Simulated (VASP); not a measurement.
# YS (Immm) in VASP: notebook

The runs below take YS through single point, with r2SCAN.

All numbers are computed with VASP 6.6.1; they aren't measurements. Logs are shortened: lines on timing, memory, paths and dates and some standing lists are left out, and cuts for length are marked.

## Step 1: The cell of the first run

It takes space group Immm (No. 71, orthorhombic). The conventional cell has a = 3.686 Å, b = 4.074 Å, c = 5.487 Å, α = 90.00°, β = 90.00°, γ = 90.00°. Within 3.7 Å of Y (site symmetry mmm) lie 6 S at 2.74 to 2.75 Å and 2 Y at 3.69 Å. Within 3.7 Å of S (site symmetry mmm) lie 6 Y at 2.74 to 2.75 Å and 2 S at 3.69 Å.

## Step 2: Single point, r2SCAN (strain -0.1000 x Voigt [0, 0, 0, 1, 0, 0])

The input, POSCAR:

```
YS
1.0
    0.0000000000      2.6064675000      2.6064675000
    2.7436500000     -0.1371825000      2.7436500000
    2.7436500000      2.7436500000     -0.1371825000
Y S
1 1
Direct
    0.5000000000      0.5000000000      0.5000000000
    0.0000000000      0.0000000000      0.0000000000
```

The input, INCAR.step1:

```
SYSTEM = YS
  ALGO = Normal
  EDIFF = 1E-4
  ENCUT = 520
  GGA = PE
  ISMEAR = 0
  LASPH = .TRUE.
  LCHARG = .FALSE.
  LREAL = .FALSE.
  LWAVE = .TRUE.
  NBANDS = 16
  NELM = 60
  PREC = Accurate
  SIGMA = 0.15
```

The input, INCAR.step2:

```
SYSTEM = YS
  ALGO = Normal
  EDIFF = 1E-7
  ENCUT = 520
  ISIF = 2
  ISMEAR = 0
  ISTART = 1
  LASPH = .TRUE.
  LCHARG = .FALSE.
  LMIXTAU = .TRUE.
  LREAL = .FALSE.
  LWAVE = .FALSE.
  METAGGA = R2SCAN
  NBANDS = 16
  NELM = 60
  PREC = Accurate
  SIGMA = 0.15
```

The input, KPOINTS:

```
k-points
0
G
  16 16 16
  0 0 0
```

Potentials or basis: VASP PAW PBE potentials, release 64 (Y_sv, S).

Launch:

```
$ cat potpaw_PBE.64/Y_sv/POTCAR potpaw_PBE.64/S/POTCAR > POTCAR
$ cp INCAR.step1 INCAR
$ mpirun -np 1 vasp_std > vasp.out
$ cp INCAR.step2 INCAR
$ mpirun -np 1 vasp_std > vasp.out
```

OUTCAR:

```text
SYSTEM = YS
   EDIFF = 1E-7
   ENCUT = 520
   ISIF = 2
   ISMEAR = 0
   ISTART = 1
   LASPH = .TRUE.
   LREAL = .FALSE.
   METAGGA = R2SCAN
   NELM = 60
   PREC = Accurate

 ion  position               nearest neighbor table
   1  0.500  0.500  0.500-   2 2.74   2 2.74   2 2.75   2 2.75   2 2.75   2 2.75
   2  0.000  0.000  0.000-   1 2.74   1 2.74   1 2.75   1 2.75   1 2.75   1 2.75

  LATTYP: Found a body centered orthorhombic cell.
 ALAT       =     3.6861016884
 B/A-ratio  =     1.1052631579
 C/A-ratio  =     1.4886458551

  Lattice vectors:

 A1 = (  -2.7436500000,   0.1371825000,  -2.7436500000)
 A2 = (  -2.7436500000,  -0.1371825000,   2.7436500000)
 A3 = (   2.7436500000,   2.7436500000,  -0.1371825000)

Analysis of symmetry for initial positions (statically):
=====================================================================
 Subroutine PRICEL returns:
 Original cell was already a primitive cell.

 Routine SETGRP: Setting up the symmetry group for a
 body centered orthorhombic supercell.

 Subroutine GETGRP returns: Found  8 space group operations
 (whereof  8 operations were pure point group operations)
 out of a pool of  8 trial point group operations.

The static configuration has the point symmetry D_2h.

Analysis of symmetry for dynamics (positions and initial velocities):
=====================================================================
 Subroutine PRICEL returns:
 Original cell was already a primitive cell.

 Routine SETGRP: Setting up the symmetry group for a
 body centered orthorhombic supercell.

 Subroutine GETGRP returns: Found  8 space group operations
 (whereof  8 operations were pure point group operations)
 out of a pool of  8 trial point group operations.

The dynamic configuration has the point symmetry D_2h.

 Subroutine INISYM returns: Found  8 space group operations
 (whereof  8 operations are pure point group operations),
 and found     1 'primitive' translations

----------------------------------------------------------------------------------------

                                     Primitive cell

  volume of cell :      41.2030

  direct lattice vectors                    reciprocal lattice vectors
     0.000000000  2.606467500  2.606467500    -0.182238988  0.191830514  0.191830514
     2.743650000 -0.137182500  2.743650000     0.182238988 -0.173560941  0.173560941
     2.743650000  2.743650000 -0.137182500     0.182238988  0.173560941 -0.173560941

  length of vectors
     3.686101688  3.882531350  3.882531350     0.326816372  0.305708766  0.305708766

  position of ions in fractional coordinates (direct lattice)
     0.500000000  0.500000000  0.500000000
     0.000000000  0.000000000  0.000000000

  ion indices of the primitive-cell ions
   primitive index   ion index
                 1           1
                 2           2

----------------------------------------------------------------------------------------

 KPOINTS: k-points

Automatic generation of k-mesh.
 Grid dimensions read from file:
 generate k-points for:   16   16   16

 Generating k-lattice:

  Cartesian coordinates                     Fractional coordinates (reciprocal lattice)
    -0.011389937  0.011989407  0.011989407     0.062500000  0.000000000 -0.000000000
     0.011389937 -0.010847559  0.010847559     0.000000000  0.062500000 -0.000000000
     0.011389937  0.010847559 -0.010847559     0.000000000 -0.000000000  0.062500000

  Length of vectors
     0.020426023  0.019106798  0.019106798

  Shift w.r.t. Gamma in fractional coordinates (k-lattice)
     0.000000000  0.000000000  0.000000000

 Subroutine IBZKPT returns following result:
 ===========================================

 Found    621 irreducible k-points:

 Following reciprocal coordinates:
            Coordinates               Weight
  0.000000  0.000000  0.000000      1.000000
  0.062500  0.000000  0.000000      4.000000
  0.125000  0.000000  0.000000      4.000000
  0.187500  0.000000  0.000000      4.000000
  0.250000  0.000000  0.000000      4.000000
  0.312500  0.000000 -0.000000      4.000000
[... 16 lines left out ...]
 -0.187500  0.062500 -0.000000      8.000000
 -0.125000  0.062500 -0.000000      8.000000
 [... further k-points ...]
   k-points           NKPTS =    621   k-points in BZ     NKDIM =    621   number of bands    NBANDS=     16
   number of dos      NEDOS =    301   number of ions     NIONS =      2
   total plane-waves  NPLWV =  25200
   dimension x,y,z NGX =    28 NGY =   30 NGZ =   30
   dimension x,y,z NGXF=    56 NGYF=   60 NGZF=   60
   ions per type =               1   1
   NGX,Y,Z   is equivalent  to a cutoff of  12.63, 12.85, 12.85 a.u.
   NGXF,Y,Z  is equivalent  to a cutoff of  25.26, 25.69, 25.69 a.u.
 SYSTEM =  YS
   PREC   = accura    normal or accurate (medium, high low for compatibility)
   ISTART =      1    job   : 0-new  1-cont  2-samecut
   ICHARG =      0    charge: 1-file 2-atom 10-const
   ISPIN  =      1    spin polarized calculation?
   LNONCOLLINEAR =      F non collinear calculations
   LSORBIT =      F    spin-orbit coupling
   LASPH  =      T    aspherical Exc in radial PAW
   ENCUT  =  520.0 eV  38.22 Ry    6.18 a.u.   6.85  7.22  7.22*2*pi/ulx,y,z
   NELM   =     60;   NELMIN=  2; NELMDL=  0     # of ELM steps
   EDIFF  = 0.1E-06   stopping-criterion for ELM
   LREAL  =      F    real-space projection
   EDIFFG = 0.1E-05   stopping-criterion for IOM
   NSW    =      0    number of steps for IOM
   IBRION =     -1    ionic relax: 0-MD 1-quasi-New 2-CG
   NFREE  =      0    steps in history (QN), initial steepest desc. (CG)
   ISIF   =      2    stress and relaxation
   ISYM   =      2    0-nonsym 1-usesym 2-fastsym
   POTIM  = 0.5000    time-step for ionic-motion
   TEBEG  =    0.0;   TEEND  =   0.0 temperature during run
   PSTRESS=    0.0 pullay stress
   NELECT =      17.0000    total number of electrons
   NUPDOWN=      -1.0000    fix difference up-down
   EMIN   =  10.00;   EMAX   =-10.00  energy-range for DOS
   EFERMI =   0.00;   METHOD = LEGACY
   ISMEAR =     0;   SIGMA  =   0.15  broadening in eV -4-tet -1-fermi 0-gaus
   EFERMI_NEDOS =   21; number of points for ismear=-14 and -15
   IALGO  =     38    algorithm
   IMIX   =      4    mixing-type and parameters
     AMIX     =   0.40;   BMIX     =  1.00
     AMIX_MAG =   1.60;   BMIX_MAG =  1.00
  volume/ion in A,a.u.               =      20.60       139.03
  Fermi-wavevector in a.u.,A,eV,Ry     =   1.218750  2.303104 20.209450  1.485353
  Thomas-Fermi vector in A             =   2.354026
   LORBIT       =      0    0 simple, 1 ext, 2 COOP (PROOUT), +10 PAW based schemes
   METAGGA = R2SCAN    functional components
   LHFCALC =     F    Hartree Fock is set to
   AEXX    =    0.0000 exact exchange contribution
   IVDW    =     0    specifies the selected vdW correction
   LEPSILON=     F    determine dielectric tensor
   LRPA    =     F    only Hartree local field effects (RPA)
 non-spin polarized calculation
 Gauss-broadening in eV      SIGMA  =   0.15
  energy-cutoff  :      520.00
  volume of cell :       41.20
 maximum number of plane-waves:      1132
   NGX = 13   NGY = 15   NGZ = 15

 number of electron      17.0000002 magnetization

 Free energy of the ion-electron system (eV)
  ---------------------------------------------------
  ext. energy  EPLUGINS =         0.00000000
  ---------------------------------------------------
  free energy    TOTEN  =       -32.79535073 eV

  energy without entropy =      -32.78690006  energy(sigma->0) =      -32.79112539

 E-fermi :   7.1166     XC(G=0): -11.0785

 val. band max:        7.1078296050   @ k =  -0.2500   0.5000   0.1250
 cond. band min:       7.1184372226   @ k =   0.0000   0.1250  -0.0000
 fundamental gap:      0.0106076176
 Fermi energy:         7.1165646242

 k-point     1 :       0.0000    0.0000    0.0000
  band No.  band energies     occupation
      1     -37.9598      2.00000
      2     -17.2678      2.00000
      3     -17.2411      2.00000
      4     -17.1966      2.00000
      5      -8.9441      2.00000
      6       3.0206      2.00000
[... 8 lines left out ...]
     15      14.4071      0.00000
     16      19.4072      0.00000

 k-point     2 :       0.0625    0.0000    0.0000
  band No.  band energies     occupation
      1     -37.9583      2.00000
      2     -17.2686      2.00000
      3     -17.2493      2.00000
      4     -17.2111      2.00000
      5      -8.8956      2.00000
      6       2.8938      2.00000
[... 8 lines left out ...]
     15      14.6414      0.00000
     16      19.3348      0.00000

 k-point     3 :       0.1250    0.0000    0.0000
  band No.  band energies     occupation
      1     -37.9541      2.00000
      2     -17.2924      2.00000
      3     -17.2710      2.00000
      4     -17.2320      2.00000
      5      -8.7563      2.00000
      6       2.5766      2.00000
[... 8 lines left out ...]
     15      15.2621      0.00000
     16      18.7844      0.00000

 k-point     4 :       0.1875    0.0000    0.0000
  band No.  band energies     occupation
      1     -37.9478      2.00000
      2     -17.3729      2.00000
      3     -17.2746      2.00000
      4     -17.2449      2.00000
      5      -8.5440      2.00000
      6       1.9230      2.00000
[... 8 lines left out ...]
     15      15.9194      0.00000
     16      18.0100      0.00000
[... 324 lines left out ...]
 k-point    22 :      -0.2500    0.0625   -0.0000
  band No.  band energies     occupation
      1     -37.9378      2.00000
      2     -17.4959      2.00000
      3     -17.2936      2.00000
      4     -17.2563      2.00000
      5      -8.1889      2.00000
      6       0.9112      2.00000
[... 8 lines left out ...]
     15      15.6634      0.00000
     16      16.2612      0.00000

 k-point    23 :      -0.1875    0.0625   -0.0000
  band No.  band energies     occupation
      1     -37.9452      2.00000
      2     -17.4068      2.00000
      3     -17.2855      2.00000
      4     -17.2442      2.00000
      5      -8.4434      2.00000
      6       1.5193      2.00000
[... 8 lines left out ...]
     15      15.9945      0.00000
     16      16.9458      0.00000

 k-point    24 :      -0.1250    0.0625   -0.0000
  band No.  band energies     occupation
      1     -37.9518      2.00000
      2     -17.3324      2.00000
      3     -17.2733      2.00000
      4     -17.2304      2.00000
      5      -8.6647      2.00000
      6       2.1026      2.00000
[... 8 lines left out ...]
     15      15.5485      0.00000
     16      17.8522      0.00000

 [... further k-points ...]
[... 5 lines left out ...]
  --------------------------------------------------------------------------------------
  -------------------------------------------------------------------------------------
  Total        0.4911257      0.6551737      0.6551737      0.0000000      0.8178536      0.0000000
  in kB       19.0973989     25.4763975     25.4763975      0.0000000     31.8021975      0.0000000
  external PRESSURE =      23.3500646 kB  Pullay stress =       0.0000000 kB

 VOLUME and BASIS-vectors are now :
 -----------------------------------------------------------------------------
  energy-cutoff  :      520.00
  volume of cell :       41.20
      direct lattice vectors                 reciprocal lattice vectors
     0.000000000  2.606467500  2.606467500    -0.182238988  0.191830514  0.191830514
     2.743650000 -0.137182500  2.743650000     0.182238988 -0.173560941  0.173560941
     2.743650000  2.743650000 -0.137182500     0.182238988  0.173560941 -0.173560941

 POSITION                                       TOTAL-FORCE (eV/Angst)
 -----------------------------------------------------------------------------------
      2.74365      2.60647      2.60647         0.000000      0.000000      0.000000
      0.00000      0.00000      0.00000         0.000000     -0.000000     -0.000000
 -----------------------------------------------------------------------------------
    total drift:                                0.000000      0.000000      0.000000

  FREE ENERGIE OF THE ION-ELECTRON SYSTEM (eV)
  ---------------------------------------------------
  free  energy   TOTEN  =       -32.7953507259 eV

  energy  without entropy=      -32.7869000558  energy(sigma->0) =      -32.79112539
```

Wall time 13 min (1 thread of Intel Xeon 6975P-C (Granite Rapids), shared host); peak memory 0.55 GiB.

What came out:

| Quantity | Value |
| --- | --- |
| Free energy | -32.7954 eV |
| Pressure | 2.3 GPa |
| Band gap on the k mesh | zero (an odd number of electrons rules out a gap without spin polarisation) |

Levels at points of the mesh, in eV from the Fermi level:
```csv
k point,band 6,band 7,band 8,band 9,band 10,band 11,band 12,band 13
"(0.00, 0.00, 0.00)",-4.10,-3.91,-3.59,-0.66,-0.34,0.42,0.77,0.83
"(0.50, 0.00, 0.00)",-7.56,-6.11,-5.72,2.07,2.57,2.78,3.87,5.58
"(0.00, 0.50, 0.00)",-7.61,-5.74,-5.23,1.96,2.36,3.12,3.16,5.85
"(0.50, 0.50, 0.00)",-6.06,-4.62,-4.59,-2.37,1.88,3.06,3.91,4.12
"(0.00, 0.50, 0.50)",-6.05,-4.93,-4.21,-2.38,2.09,3.63,3.96,3.99
```

Caveat: the cell differs from its parent crystal (strain -0.1000 x Voigt [0, 0, 0, 1, 0, 0]); the PAW data sets were made with another functional, which shifts forces and pressure a little; an odd number of electrons without spin polarisation forces a metal; a magnetic or distorted state may lie lower.

(Part 1 of 2 ends here.)
